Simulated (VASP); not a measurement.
# Li16Se7 (a cell with a defect) (V_Se) in VASP: single point with PBE

Aim: the single point of Li16Se7 (a cell with a defect) (V_Se) with PBE.

Program: VASP 6.6.1. These are calculated values, not measurements. Logs are shortened: lines on timing, memory, paths and dates and some standing lists are left out, and cuts for length are marked.

### 1 The cell of the first run

The cell holds a defect, 23 atoms: a = 8.494 Å, b = 8.494 Å, c = 8.494 Å, α = 60.00°, β = 60.00°, γ = 60.00°.

### 2 Single point, PBE

Contents of INCAR:

```
PREC = Accurate ; ENCUT = 520
EDIFF = 1E-6 ; ISMEAR = -1
SIGMA = 0.01 ; LREAL = Auto
LASPH = T ; NELM = 60
ALGO = Normal ; ISIF = 2
LWAVE = F ; LCHARG = T
GGA = PE ; LELF = T
LVHAR = T ; NELECT = 88.0
NBANDS = 62
```

Contents of KPOINTS:

```
regular mesh
0
Gamma
  3 3 3
```

Contents of POSCAR:

```
Li16Se7
1.0
    0.0000000000      6.0061213885      6.0061213885
    6.0061213885      0.0000000000      6.0061213885
    6.0061213885      6.0061213885      0.0000000000
Li Se
16 7
Direct
    0.3323272324      0.3754004692      0.3583615081
    0.1324307007      0.1106307417      0.1179031824
    0.3611900404      0.3572287612      0.9293688331
    0.1171008525      0.1215417321      0.6393599702
    0.3735122164      0.9352192893      0.3548368885
    0.1087926720      0.6408645754      0.1202304174
    0.3600830045      0.8917495341      0.8818992782
    0.0657438340      0.6269057258      0.6405930303
    0.9357198868      0.3375200042      0.3484809510
    0.6388423971      0.1318780377      0.1230726726
    0.8685190505      0.3620372131      0.8784253099
    0.6621187314      0.0673425499      0.6457315422
    0.8766307860      0.8812481117      0.3599625712
    0.6476536855      0.6434574762      0.0697477917
    0.8931699946      0.8696963673      0.8768838479
    0.6205705118      0.6649780403      0.6500066675
   -0.0005978352      0.0014101992     -0.0004374507
    0.0289211418     -0.0288966073      0.4967725566
    0.0070943212      0.4862727875     -0.0080675320
   -0.0383037490      0.5014984480      0.4991812747
    0.5175893719     -0.0001810684      0.0010110979
    0.4957114557      0.0315611969      0.5034677310
    0.4844991401      0.5154259425      0.0066474807
```

Potentials or basis: VASP PAW PBE potentials, release 64 (Li_sv, Se).

On the command line:

```bash
$ cat potpaw_PBE.64/Li_sv/POTCAR potpaw_PBE.64/Se/POTCAR > POTCAR
$ mpirun -np 1 vasp_std > vasp.out
```

OUTCAR:

```text
PREC = Accurate
   ENCUT = 520
   EDIFF = 1E-6
   ISMEAR = -1
   LREAL = Auto
   LASPH = T
   NELM = 60
   ISIF = 2
   GGA = PE
   NELECT = 88.0

 ion  position               nearest neighbor table
   1  0.332  0.375  0.358-  22 2.46  23 2.48  20 2.58
   2  0.132  0.111  0.118-  17 2.50  19 2.61  18 2.63  21 2.68
   3  0.361  0.357  0.929-  19 2.49  21 2.51  23 2.51
   4  0.117  0.122  0.639-  17 2.50  22 2.64  20 2.65  18 2.66
   5  0.374  0.935  0.355-  18 2.46  21 2.49  22 2.56
   6  0.109  0.641  0.120-  17 2.50  23 2.61  20 2.64  19 2.68
   7  0.360  0.892  0.882-  17 2.50  23 2.61  22 2.63  21 2.68
   8  0.066  0.627  0.641-  18 2.46  19 2.47  20 2.58
   9  0.936  0.338  0.348-  20 2.45  19 2.50  18 2.55
  10  0.639  0.132  0.123-  17 2.50  21 2.60  22 2.65  23 2.67
  11  0.869  0.362  0.878-  17 2.50  19 2.61  20 2.64  23 2.67
  12  0.662  0.067  0.646-  22 2.46  21 2.49  18 2.55
  13  0.877  0.881  0.360-  17 2.50  18 2.64  20 2.65  22 2.66
  14  0.648  0.643  0.070-  23 2.49  21 2.50  19 2.52
  15  0.893  0.870  0.877-  17 2.50  21 2.61  18 2.64  19 2.67
  16  0.621  0.665  0.650-  20 2.45  23 2.50  22 2.55
  17  0.999  0.001  1.000-   4 2.50  13 2.50   6 2.50  10 2.50  11 2.50   2 2.50  15 2.50   7 2.50

  18  0.029  0.971  0.497-   8 2.46   5 2.46   9 2.55  12 2.55   2 2.63  13 2.64  15 2.64   4 2.66

  19  0.007  0.486  0.992-   8 2.47   3 2.49   9 2.50  14 2.52   2 2.61  11 2.61  15 2.67   6 2.68

  20  0.962  0.501  0.499-   9 2.45  16 2.45   1 2.58   8 2.58   6 2.64  11 2.64  13 2.65   4 2.65

  21  0.518  1.000  0.001-   5 2.49  12 2.49  14 2.50   3 2.51  10 2.60  15 2.61   7 2.68   2 2.68

  22  0.496  0.032  0.503-   1 2.46  12 2.46  16 2.55   5 2.56   7 2.63   4 2.64  10 2.65  13 2.66

  23  0.484  0.515  0.007-   1 2.48  14 2.49  16 2.50   3 2.51   6 2.61   7 2.61  10 2.67  11 2.67

  LATTYP: Found a face centered cubic cell.
 ALAT       =    12.0122427770

  Lattice vectors:

 A1 = (   0.0000000000,   6.0061213885,   6.0061213885)
 A2 = (   6.0061213885,   0.0000000000,   6.0061213885)
 A3 = (   6.0061213885,   6.0061213885,   0.0000000000)

Analysis of symmetry for initial positions (statically):
[... 5 lines left out ...]
 face centered cubic supercell.

 Subroutine GETGRP returns: Found  1 space group operations
 (whereof  1 operations were pure point group operations)
 out of a pool of 48 trial point group operations.

The static configuration has the point symmetry C_1 .

Analysis of symmetry for dynamics (positions and initial velocities):
[... 5 lines left out ...]
 face centered cubic supercell.

 Subroutine GETGRP returns: Found  1 space group operations
 (whereof  1 operations were pure point group operations)
 out of a pool of 48 trial point group operations.

The dynamic configuration has the point symmetry C_1 .

 Subroutine INISYM returns: Found  1 space group operations
 (whereof  1 operations are pure point group operations),
 and found     1 'primitive' translations

----------------------------------------------------------------------------------------

                                     Primitive cell

  volume of cell :     433.3236

  direct lattice vectors                    reciprocal lattice vectors
     0.000000000  6.006121389  6.006121389    -0.083248401  0.083248401  0.083248401
     6.006121389  0.000000000  6.006121389     0.083248401 -0.083248401  0.083248401
     6.006121389  6.006121389  0.000000000     0.083248401  0.083248401 -0.083248401

  length of vectors
     8.493938325  8.493938325  8.493938325     0.144190460  0.144190460  0.144190460

  position of ions in fractional coordinates (direct lattice)
     0.332327232  0.375400469  0.358361508
     0.132430701  0.110630742  0.117903182
     0.361190040  0.357228761  0.929368833
     0.117100853  0.121541732  0.639359970
     0.373512216  0.935219289  0.354836889
     0.108792672  0.640864575  0.120230417
[... 15 lines left out ...]
     0.495711456  0.031561197  0.503467731
     0.484499140  0.515425943  0.006647481

  ion indices of the primitive-cell ions
   primitive index   ion index
                 1           1
                 2           2
                 3           3
                 4           4
                 5           5
                 6           6
[... 15 lines left out ...]
                22          22
                23          23

----------------------------------------------------------------------------------------

 KPOINTS: regular mesh

Automatic generation of k-mesh.
 Grid dimensions read from file:
 generate k-points for:    3    3    3

 Generating k-lattice:

  Cartesian coordinates                     Fractional coordinates (reciprocal lattice)
    -0.027749467  0.027749467  0.027749467     0.333333333  0.000000000  0.000000000
     0.027749467 -0.027749467  0.027749467     0.000000000  0.333333333  0.000000000
     0.027749467  0.027749467 -0.027749467     0.000000000  0.000000000  0.333333333

  Length of vectors
     0.048063487  0.048063487  0.048063487

  Shift w.r.t. Gamma in fractional coordinates (k-lattice)
     0.000000000  0.000000000  0.000000000

 Subroutine IBZKPT returns following result:
 ===========================================

 Found     14 irreducible k-points:

 Following reciprocal coordinates:
            Coordinates               Weight
  0.000000  0.000000  0.000000      1.000000
  0.333333  0.000000  0.000000      2.000000
  0.000000  0.333333  0.000000      2.000000
  0.000000  0.000000  0.333333      2.000000
  0.333333  0.333333  0.333333      2.000000
  0.333333  0.333333  0.000000      2.000000
  0.000000  0.333333  0.333333      2.000000
  0.333333  0.000000  0.333333      2.000000
 -0.333333  0.333333  0.000000      2.000000
  0.000000 -0.333333  0.333333      2.000000
  0.333333  0.000000 -0.333333      2.000000
  0.333333  0.333333 -0.333333      2.000000
 -0.333333  0.333333 -0.333333      2.000000
  0.333333 -0.333333 -0.333333      2.000000
   k-points           NKPTS =     14   k-points in BZ     NKDIM =     14   number of bands    NBANDS=     62
   number of dos      NEDOS =    301   number of ions     NIONS =     23
   total plane-waves  NPLWV = 262144
   dimension x,y,z NGX =    64 NGY =   64 NGZ =   64
   dimension x,y,z NGXF=   128 NGYF=  128 NGZF=  128
   ions per type =              16   7
   NGX,Y,Z   is equivalent  to a cutoff of  12.53, 12.53, 12.53 a.u.
   NGXF,Y,Z  is equivalent  to a cutoff of  25.05, 25.05, 25.05 a.u.
 SYSTEM =  unknown system
   PREC   = accura    normal or accurate (medium, high low for compatibility)
   ISTART =      0    job   : 0-new  1-cont  2-samecut
   ICHARG =      2    charge: 1-file 2-atom 10-const
   ISPIN  =      1    spin polarized calculation?
   LNONCOLLINEAR =      F non collinear calculations
   LSORBIT =      F    spin-orbit coupling
   LASPH  =      T    aspherical Exc in radial PAW
   ENCUT  =  520.0 eV  38.22 Ry    6.18 a.u.  15.79 15.79 15.79*2*pi/ulx,y,z
   NELM   =     60;   NELMIN=  2; NELMDL= -5     # of ELM steps
   EDIFF  = 0.1E-05   stopping-criterion for ELM
   LREAL  =      T    real-space projection
   EDIFFG = 0.1E-04   stopping-criterion for IOM
   NSW    =      0    number of steps for IOM
   IBRION =     -1    ionic relax: 0-MD 1-quasi-New 2-CG
   NFREE  =      0    steps in history (QN), initial steepest desc. (CG)
   ISIF   =      2    stress and relaxation
   ISYM   =      2    0-nonsym 1-usesym 2-fastsym
   POTIM  = 0.5000    time-step for ionic-motion
   TEBEG  =    0.0;   TEEND  =   0.0 temperature during run
   PSTRESS=    0.0 pullay stress
   NELECT =      88.0000    total number of electrons
   NUPDOWN=      -1.0000    fix difference up-down
   EMIN   =  10.00;   EMAX   =-10.00  energy-range for DOS
   EFERMI =   0.00;   METHOD = LEGACY
   ISMEAR =    -1;   SIGMA  =   0.01  broadening in eV -4-tet -1-fermi 0-gaus
   EFERMI_NEDOS =   21; number of points for ismear=-14 and -15
   IALGO  =     38    algorithm
   IMIX   =      4    mixing-type and parameters
     AMIX     =   0.40;   BMIX     =  1.00
     AMIX_MAG =   1.60;   BMIX_MAG =  1.00
  volume/ion in A,a.u.               =      18.84       127.14
  Fermi-wavevector in a.u.,A,eV,Ry     =   0.962273  1.818432 12.598577  0.925969
  Thomas-Fermi vector in A             =   2.091718
   LORBIT       =      0    0 simple, 1 ext, 2 COOP (PROOUT), +10 PAW based schemes
   GGA     = PE    functional components
   LHFCALC =     F    Hartree Fock is set to
   AEXX    =    0.0000 exact exchange contribution
   IVDW    =     0    specifies the selected vdW correction
   LEPSILON=     F    determine dielectric tensor
   LRPA    =     F    only Hartree local field effects (RPA)
 non-spin polarized calculation
  energy-cutoff  :      520.00
  volume of cell :      433.32
 maximum number of plane-waves:     11688
   NGX = 31   NGY = 31   NGZ = 31

 number of electron      88.0000007 magnetization

 Free energy of the ion-electron system (eV)
  ---------------------------------------------------
  ext. energy  EPLUGINS =         0.00000000
  ---------------------------------------------------
  free energy    TOTEN  =       -86.06641640 eV

  energy without entropy =      -86.06641640  energy(sigma->0) =      -86.06641640

 E-fermi :   0.7898     XC(G=0):  -7.6643

 val. band max:        0.5382036957   @ k =   0.0000   0.0000   0.0000
 cond. band min:       2.5898507323   @ k =   0.0000   0.0000   0.0000
 fundamental gap:      2.0516470366
 Fermi energy:         0.7897639245

 k-point     1 :       0.0000    0.0000    0.0000
  band No.  band energies     occupation
      1     -44.1852      2.00000
      2     -44.1821      2.00000
      3     -44.1760      2.00000
      4     -44.1741      2.00000
      5     -44.1727      2.00000
      6     -44.1722      2.00000
[... 48 lines left out ...]
     55       6.3565      0.00000
     56       6.5031      0.00000

 k-point     2 :       0.3333    0.0000    0.0000
  band No.  band energies     occupation
      1     -44.1852      2.00000
      2     -44.1821      2.00000
      3     -44.1760      2.00000
      4     -44.1741      2.00000
      5     -44.1728      2.00000
      6     -44.1722      2.00000
[... 48 lines left out ...]
     55       6.4556      0.00000
     56       6.6254      0.00000

 k-point     3 :       0.0000    0.3333    0.0000
  band No.  band energies     occupation
      1     -44.1852      2.00000
      2     -44.1821      2.00000
      3     -44.1760      2.00000
      4     -44.1742      2.00000
      5     -44.1727      2.00000
      6     -44.1723      2.00000
[... 582 lines left out ...]
 k-point    13 :      -0.3333    0.3333   -0.3333
  band No.  band energies     occupation
      1     -44.1852      2.00000
      2     -44.1821      2.00000
      3     -44.1760      2.00000
      4     -44.1742      2.00000
      5     -44.1727      2.00000
      6     -44.1723      2.00000
[... 48 lines left out ...]
     55       6.7614      0.00000
     56       6.8091      0.00000

 k-point    14 :       0.3333   -0.3333   -0.3333
  band No.  band energies     occupation
      1     -44.1852      2.00000
      2     -44.1821      2.00000
      3     -44.1760      2.00000
      4     -44.1742      2.00000
      5     -44.1727      2.00000
      6     -44.1723      2.00000
[... 48 lines left out ...]
     55       6.7394      0.00000
     56       6.8070      0.00000
 [bands above 56 left out]

------------------------ aborting loop because EDIFF is reached ----------------------------------------

  FORCE on cell =-STRESS in cart. coord.  units (eV):
  Direction    XX          YY          ZZ          XY          YZ          ZX
  --------------------------------------------------------------------------------------
  -------------------------------------------------------------------------------------
  Total       -6.8746495     -6.9513142     -6.9491824      0.2484864     -0.3616934     -0.2480373
  in kB      -25.4184364    -25.7018977    -25.6940156      0.9187575     -1.3373309     -0.9170969
  external PRESSURE =     -25.6047832 kB  Pullay stress =       0.0000000 kB

 VOLUME and BASIS-vectors are now :
 -----------------------------------------------------------------------------
  energy-cutoff  :      520.00
  volume of cell :      433.32
      direct lattice vectors                 reciprocal lattice vectors
     0.000000000  6.006121389  6.006121389    -0.083248401  0.083248401  0.083248401
     6.006121389  0.000000000  6.006121389     0.083248401 -0.083248401  0.083248401
     6.006121389  6.006121389  0.000000000     0.083248401  0.083248401 -0.083248401

 POSITION                                       TOTAL-FORCE (eV/Angst)
 -----------------------------------------------------------------------------------
      4.40706      4.14836      4.25070         0.072922     -0.013900     -0.001609
      1.37260      1.50354      1.45986        -0.019187      0.016817     -0.001241
      7.72746      7.75125      4.31491        -0.025825     -0.015131      0.024243
      4.57007      4.54340      1.43332        -0.002120     -0.010487     -0.002706
      7.74823      4.37455      7.86040        -0.011543      0.068108     -0.003043
      4.57123      1.37554      4.50253        -0.005961     -0.011019     -0.017019
[... 15 lines left out ...]
      3.21345      6.00119      3.16686        -0.264078      0.001799     -0.214904
      3.13564      2.94989      6.00567        -0.154879      0.058027      0.018247
 -----------------------------------------------------------------------------------
    total drift:                               -0.005205     -0.002834     -0.001563

  FREE ENERGIE OF THE ION-ELECTRON SYSTEM (eV)
  ---------------------------------------------------
  free  energy   TOTEN  =       -86.0664164030 eV

  energy  without entropy=      -86.0664164030  energy(sigma->0) =      -86.06641640
```

Wall time 10 min (1 thread of Intel Xeon Platinum 8488C (Sapphire Rapids), shared host); peak memory 0.66 GiB.

What came out:

```
Free energy   : -86.0664 eV
Largest force : 0.431 eV/Å
```

Forces in eV/Å, atoms in the order of the input:
```
Li   0.073 -0.014 -0.002
Li  -0.019  0.017 -0.001
Li  -0.026 -0.015  0.024
Li  -0.002 -0.010 -0.003
Li  -0.012  0.068 -0.003
Li  -0.006 -0.011 -0.017
Li   0.014  0.002  0.011
Li  -0.075 -0.009 -0.013
Li  -0.005 -0.024 -0.073
Li   0.018  0.001  0.008
Li  -0.003 -0.011 -0.011
Li   0.016  0.010  0.066
Li   0.006  0.005 -0.006
Li   0.029  0.032 -0.015
Li  -0.016  0.005  0.001
Li   0.009 -0.069 -0.024
Se   0.000  0.003 -0.002
Se   0.256 -0.214  0.017
Se   0.165  0.010  0.049
Se   0.002  0.307  0.302
Se  -0.006 -0.143 -0.113
Se  -0.264  0.002 -0.215
Se  -0.155  0.058  0.018
```

Levels at points of the mesh, in eV from the Fermi level:
```tsv
k point	band 42	band 43	band 44	band 45	band 46	band 47
(0.00, 0.00, 0.00)	-0.27	-0.26	-0.25	1.80	2.70	3.39
```

Caveat: the cell carries a net charge on a neutralising background, which shifts energy and pressure; the cell is charged against a uniform background, so pressure and absolute levels hang on convention; the cutoff is under 1.25 times the usual one of these potentials, so pressure, stress and relaxed cells hold a basis-set (Pulay) error.
